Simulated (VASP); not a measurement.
# SrAs2Ru2 (I4/mmm) in VASP: single point with LDA

Aim: the single point of SrAs2Ru2 with LDA.

Program: VASP 6.6.1. These are calculated values, not measurements. Logs are shortened: lines on timing, memory, paths and dates and some standing lists are left out, and cuts for length are marked.

## 1. The cell of the first run

Symmetry: I4/mmm, No. 139, tetragonal system. Conventional cell: a = 4.141 Å, b = 4.141 Å, c = 10.768 Å, α = 90.00°, β = 90.00°, γ = 90.00°. Within 4.3 Å of Sr (site symmetry 4/mmm) lie 10 As at 3.28 to 3.90 Å and 8 Ru at 3.40 Å and 4 Sr at 4.14 Å. Within 3.2 Å of As (site symmetry 4mm) lie 4 Ru at 2.40 Å and 1 As at 2.98 Å. Within 3.2 Å of Ru (site symmetry -4m2) lie 4 As at 2.40 Å and 4 Ru at 2.93 Å.

## 2. Single point, LDA

INCAR

```
PREC = Accurate
ENCUT = 520
EDIFF = 1E-7
ISMEAR = 0
SIGMA = 0.1
LREAL = F
LASPH = T
NELM = 60
ALGO = Fast
ISIF = 2
LWAVE = F
LCHARG = F
GGA = CA
NBANDS = 32
```

KPOINTS

```
Automatic mesh
0
Gamma
  10 10 10
```

POSCAR

```
SrAs2Ru2
1.0
   -2.0706721726      2.0706721726      5.3842472678
    2.0706721726     -2.0706721726      5.3842472678
    2.0706721726      2.0706721726     -5.3842472678
Sr As Ru
1 2 2
Direct
    0.0000000000      0.0000000000      0.0000000000
    0.6382005740      0.6382005740      0.0000000000
    0.3617994260      0.3617994260      0.0000000000
    0.2500000000      0.7500000000      0.5000000000
    0.7500000000      0.2500000000      0.5000000000
```

Potentials or basis: VASP PAW LDA potentials, release 64 (Sr_sv, As, Ru_pv).

Command:

```console
$ cat potpaw_LDA.64/Sr_sv/POTCAR potpaw_LDA.64/As/POTCAR potpaw_LDA.64/Ru_pv/POTCAR > POTCAR
$ mpirun -np 1 vasp_std > vasp.out
```

OUTCAR:

```text
PREC = Accurate
   ENCUT = 520
   EDIFF = 1E-7
   ISMEAR = 0
   LREAL = F
   LASPH = T
   NELM = 60
   ISIF = 2
   GGA = CA

 ion  position               nearest neighbor table
   1  0.000  0.000  0.000-   2 3.28   2 3.28   2 3.28   3 3.28   2 3.28   3 3.28   3 3.28   3 3.28
                             4 3.40   4 3.40   5 3.40   5 3.40   5 3.40   4 3.40   4 3.40   5 3.40
   2  0.638  0.638  0.000-   4 2.40   5 2.40   4 2.40   5 2.40   1 3.28   1 3.28   1 3.28   1 3.28
                             1 3.90
   3  0.362  0.362  0.000-   4 2.40   5 2.40   4 2.40   5 2.40   1 3.28   1 3.28   1 3.28   1 3.28
                             1 3.90
   4  0.250  0.750  0.500-   3 2.40   2 2.40   3 2.40   2 2.40   5 2.93   5 2.93   5 2.93   5 2.93
                             1 3.40   1 3.40   1 3.40   1 3.40
   5  0.750  0.250  0.500-   3 2.40   2 2.40   3 2.40   2 2.40   4 2.93   4 2.93   4 2.93   4 2.93
                             1 3.40   1 3.40   1 3.40   1 3.40

  LATTYP: Found a body centered tetragonal cell.
 ALAT       =     4.1413443452
 C/A-ratio  =     2.6002412835

  Lattice vectors:

 A1 = (  -2.0706721726,   2.0706721726,   5.3842472678)
 A2 = (   2.0706721726,  -2.0706721726,   5.3842472678)
 A3 = (   2.0706721726,   2.0706721726,  -5.3842472678)

Analysis of symmetry for initial positions (statically):
=====================================================================
 Subroutine PRICEL returns:
 Original cell was already a primitive cell.

 Routine SETGRP: Setting up the symmetry group for a
 body centered tetragonal supercell.

 Subroutine GETGRP returns: Found 16 space group operations
 (whereof 16 operations were pure point group operations)
 out of a pool of 16 trial point group operations.

The static configuration has the point symmetry D_4h.

Analysis of symmetry for dynamics (positions and initial velocities):
=====================================================================
 Subroutine PRICEL returns:
 Original cell was already a primitive cell.

 Routine SETGRP: Setting up the symmetry group for a
 body centered tetragonal supercell.

 Subroutine GETGRP returns: Found 16 space group operations
 (whereof 16 operations were pure point group operations)
 out of a pool of 16 trial point group operations.

The dynamic configuration has the point symmetry D_4h.

 Subroutine INISYM returns: Found 16 space group operations
 (whereof 16 operations are pure point group operations),
 and found     1 'primitive' translations

----------------------------------------------------------------------------------------

                                     Primitive cell

  volume of cell :      92.3438

  direct lattice vectors                    reciprocal lattice vectors
    -2.070672173  2.070672173  5.384247268     0.000000000  0.241467484  0.092863491
     2.070672173 -2.070672173  5.384247268     0.241467484  0.000000000  0.092863491
     2.070672173  2.070672173 -5.384247268     0.241467484  0.241467484  0.000000000

  length of vectors
     6.129068864  6.129068864  6.129068864     0.258708666  0.258708666  0.341486591

  position of ions in fractional coordinates (direct lattice)
     0.000000000  0.000000000  0.000000000
     0.638200574  0.638200574  0.000000000
     0.361799426  0.361799426  0.000000000
     0.250000000  0.750000000  0.500000000
     0.750000000  0.250000000  0.500000000

  ion indices of the primitive-cell ions
   primitive index   ion index
                 1           1
                 2           2
                 3           3
                 4           4
                 5           5

----------------------------------------------------------------------------------------

 KPOINTS: Automatic mesh

Automatic generation of k-mesh.
 Grid dimensions read from file:
 generate k-points for:   10   10   10

 Generating k-lattice:

  Cartesian coordinates                     Fractional coordinates (reciprocal lattice)
     0.000000000  0.024146748  0.009286349     0.100000000  0.000000000  0.000000000
     0.024146748  0.000000000  0.009286349     0.000000000  0.100000000  0.000000000
     0.024146748  0.024146748  0.000000000     0.000000000  0.000000000  0.100000000

  Length of vectors
     0.025870867  0.025870867  0.034148659

  Shift w.r.t. Gamma in fractional coordinates (k-lattice)
     0.000000000  0.000000000  0.000000000

 Subroutine IBZKPT returns following result:
 ===========================================

 Found    102 irreducible k-points:

 Following reciprocal coordinates:
            Coordinates               Weight
  0.000000  0.000000  0.000000      1.000000
  0.100000  0.000000 -0.000000      8.000000
  0.200000  0.000000 -0.000000      8.000000
  0.300000  0.000000 -0.000000      8.000000
  0.400000  0.000000 -0.000000      8.000000
  0.500000  0.000000 -0.000000      4.000000
[... 16 lines left out ...]
  0.300000  0.300000 -0.000000      8.000000
  0.400000  0.300000 -0.000000     16.000000
 [... further k-points ...]
   k-points           NKPTS =    102   k-points in BZ     NKDIM =    102   number of bands    NBANDS=     32
   number of dos      NEDOS =    301   number of ions     NIONS =      5
   total plane-waves  NPLWV = 110592
   dimension x,y,z NGX =    48 NGY =   48 NGZ =   48
   dimension x,y,z NGXF=    96 NGYF=   96 NGZF=   96
   ions per type =               1   2   2
   NGX,Y,Z   is equivalent  to a cutoff of  13.02, 13.02, 13.02 a.u.
   NGXF,Y,Z  is equivalent  to a cutoff of  26.04, 26.04, 26.04 a.u.
 SYSTEM =  unknown system
   PREC   = accura    normal or accurate (medium, high low for compatibility)
   ISTART =      0    job   : 0-new  1-cont  2-samecut
   ICHARG =      2    charge: 1-file 2-atom 10-const
   ISPIN  =      1    spin polarized calculation?
   LNONCOLLINEAR =      F non collinear calculations
   LSORBIT =      F    spin-orbit coupling
   LASPH  =      T    aspherical Exc in radial PAW
   ENCUT  =  520.0 eV  38.22 Ry    6.18 a.u.  11.40 11.40 11.40*2*pi/ulx,y,z
   NELM   =     60;   NELMIN=  2; NELMDL= -5     # of ELM steps
   EDIFF  = 0.1E-06   stopping-criterion for ELM
   LREAL  =      F    real-space projection
   EDIFFG = 0.1E-05   stopping-criterion for IOM
   NSW    =      0    number of steps for IOM
   IBRION =     -1    ionic relax: 0-MD 1-quasi-New 2-CG
   NFREE  =      0    steps in history (QN), initial steepest desc. (CG)
   ISIF   =      2    stress and relaxation
   ISYM   =      2    0-nonsym 1-usesym 2-fastsym
   POTIM  = 0.5000    time-step for ionic-motion
   TEBEG  =    0.0;   TEEND  =   0.0 temperature during run
   PSTRESS=    0.0 pullay stress
   NELECT =      48.0000    total number of electrons
   NUPDOWN=      -1.0000    fix difference up-down
   EMIN   =  10.00;   EMAX   =-10.00  energy-range for DOS
   EFERMI =   0.00;   METHOD = LEGACY
   ISMEAR =     0;   SIGMA  =   0.10  broadening in eV -4-tet -1-fermi 0-gaus
   EFERMI_NEDOS =   21; number of points for ismear=-14 and -15
   IALGO  =     68    algorithm
   IMIX   =      4    mixing-type and parameters
     AMIX     =   0.40;   BMIX     =  1.00
     AMIX_MAG =   1.60;   BMIX_MAG =  1.00
  volume/ion in A,a.u.               =      18.47       124.63
  Fermi-wavevector in a.u.,A,eV,Ry     =   1.316293  2.487434 23.573837  1.732628
  Thomas-Fermi vector in A             =   2.446416
   LORBIT       =      0    0 simple, 1 ext, 2 COOP (PROOUT), +10 PAW based schemes
   GGA     = CA    functional components
   LHFCALC =     F    Hartree Fock is set to
   AEXX    =    0.0000 exact exchange contribution
   IVDW    =     0    specifies the selected vdW correction
   LEPSILON=     F    determine dielectric tensor
   LRPA    =     F    only Hartree local field effects (RPA)
 non-spin polarized calculation
 RMM-DIIS sequential band-by-band and
 Gauss-broadening in eV      SIGMA  =   0.10
  energy-cutoff  :      520.00
  volume of cell :       92.34
 maximum number of plane-waves:      2508
 NGX is ok and might be reduce to    48
   NGX = 23   NGY = 23   NGZ = 23

 number of electron      48.0000001 magnetization

 Free energy of the ion-electron system (eV)
  ---------------------------------------------------
  ext. energy  EPLUGINS =         0.00000000
  ---------------------------------------------------
  free energy    TOTEN  =       -37.53437480 eV

  energy without entropy =      -37.52555238  energy(sigma->0) =      -37.52996359

 E-fermi :   7.6498     XC(G=0): -11.5614

 val. band max:        7.6427470590   @ k =  -0.4000   0.4000   0.2000
 cond. band min:       7.6544372239   @ k =  -0.3000  -0.3000   0.2000
 fundamental gap:      0.0116901649
 Fermi energy:         7.6497816717

 k-point     1 :       0.0000    0.0000    0.0000
  band No.  band energies     occupation
      1     -34.8530      2.00000
      2     -34.8530      2.00000
      3     -34.6197      2.00000
      4     -34.6197      2.00000
      5     -34.5564      2.00000
      6     -34.4933      2.00000
[... 24 lines left out ...]
     31      12.5838      0.00000
     32      12.7573      0.00000

 k-point     2 :       0.1000    0.0000   -0.0000
  band No.  band energies     occupation
      1     -34.8482      2.00000
      2     -34.8473      2.00000
      3     -34.6264      2.00000
      4     -34.6254      2.00000
      5     -34.5548      2.00000
      6     -34.4948      2.00000
[... 24 lines left out ...]
     31      12.5439      0.00000
     32      12.9006      0.00000

 k-point     3 :       0.2000    0.0000   -0.0000
  band No.  band energies     occupation
      1     -34.8340      2.00000
      2     -34.8309      2.00000
      3     -34.6454      2.00000
      4     -34.6422      2.00000
      5     -34.5502      2.00000
      6     -34.4992      2.00000
[... 24 lines left out ...]
     31      12.4491      0.00000
     32      13.0496      0.00000

 k-point     4 :       0.3000    0.0000   -0.0000
  band No.  band energies     occupation
      1     -34.8113      2.00000
      2     -34.8053      2.00000
      3     -34.6743      2.00000
      4     -34.6682      2.00000
      5     -34.5431      2.00000
      6     -34.5061      2.00000
[... 654 lines left out ...]
     31      12.2239      0.00000
     32      12.9433      0.00000

 k-point    23 :       0.3000    0.3000   -0.0000
  band No.  band energies     occupation
      1     -34.8804      2.00000
      2     -34.8009      2.00000
      3     -34.6843      2.00000
      4     -34.6028      2.00000
      5     -34.5353      2.00000
      6     -34.5134      2.00000
[... 24 lines left out ...]
     31      12.5816      0.00000
     32      12.9339      0.00000

 k-point    24 :       0.4000    0.3000   -0.0000
  band No.  band energies     occupation
      1     -34.8797      2.00000
      2     -34.8379      2.00000
      3     -34.6486      2.00000
      4     -34.6056      2.00000
      5     -34.5301      2.00000
      6     -34.5185      2.00000
[... 24 lines left out ...]
     31      12.8267      0.00000
     32      13.1796      0.00000

 [... further k-points ...]
[... 5 lines left out ...]
  --------------------------------------------------------------------------------------
  -------------------------------------------------------------------------------------
  Total        0.4073683      0.4073683      0.2576945      0.0000000      0.0000000      0.0000000
  in kB        7.0678965      7.0678965      4.4710348      0.0000000      0.0000000      0.0000000
  external PRESSURE =       6.2022759 kB  Pullay stress =       0.0000000 kB

 VOLUME and BASIS-vectors are now :
 -----------------------------------------------------------------------------
  energy-cutoff  :      520.00
  volume of cell :       92.34
      direct lattice vectors                 reciprocal lattice vectors
    -2.070672173  2.070672173  5.384247268     0.000000000  0.241467484  0.092863491
     2.070672173 -2.070672173  5.384247268     0.241467484  0.000000000  0.092863491
     2.070672173  2.070672173 -5.384247268     0.241467484  0.241467484  0.000000000

 POSITION                                       TOTAL-FORCE (eV/Angst)
 -----------------------------------------------------------------------------------
      0.00000      0.00000      0.00000        -0.000000     -0.000000      0.000000
      0.00000      0.00000      6.87246        -0.000000     -0.000000     -0.063955
      0.00000      0.00000      3.89604         0.000000      0.000000      0.063955
      2.07067      0.00000      2.69212        -0.000000     -0.000000     -0.000000
      0.00000      2.07067      2.69212        -0.000000     -0.000000     -0.000000
 -----------------------------------------------------------------------------------
    total drift:                                0.000000     -0.000000      0.000000

  FREE ENERGIE OF THE ION-ELECTRON SYSTEM (eV)
  ---------------------------------------------------
  free  energy   TOTEN  =       -37.5343748046 eV

  energy  without entropy=      -37.5255523822  energy(sigma->0) =      -37.52996359
```

Run time: 5.6 min. Hardware: 1 thread of Intel Xeon 6975P-C (Granite Rapids), shared host; peak memory 0.46 GiB.

What came out:

```yaml
Free_energy: -37.5344 eV
Pressure: 0.6 GPa
Largest_force: 0.064 eV/Å
Band_gap_on_the_k_mesh: zero (band 24 reaches 8.57 eV, above the bottom of band 25 at 6.81 eV)
```

Forces in eV/Å, atoms in the order of the input:
```
Sr   0.000  0.000  0.000
As   0.000  0.000 -0.064
As   0.000  0.000  0.064
Ru   0.000  0.000  0.000
Ru   0.000  0.000  0.000
```
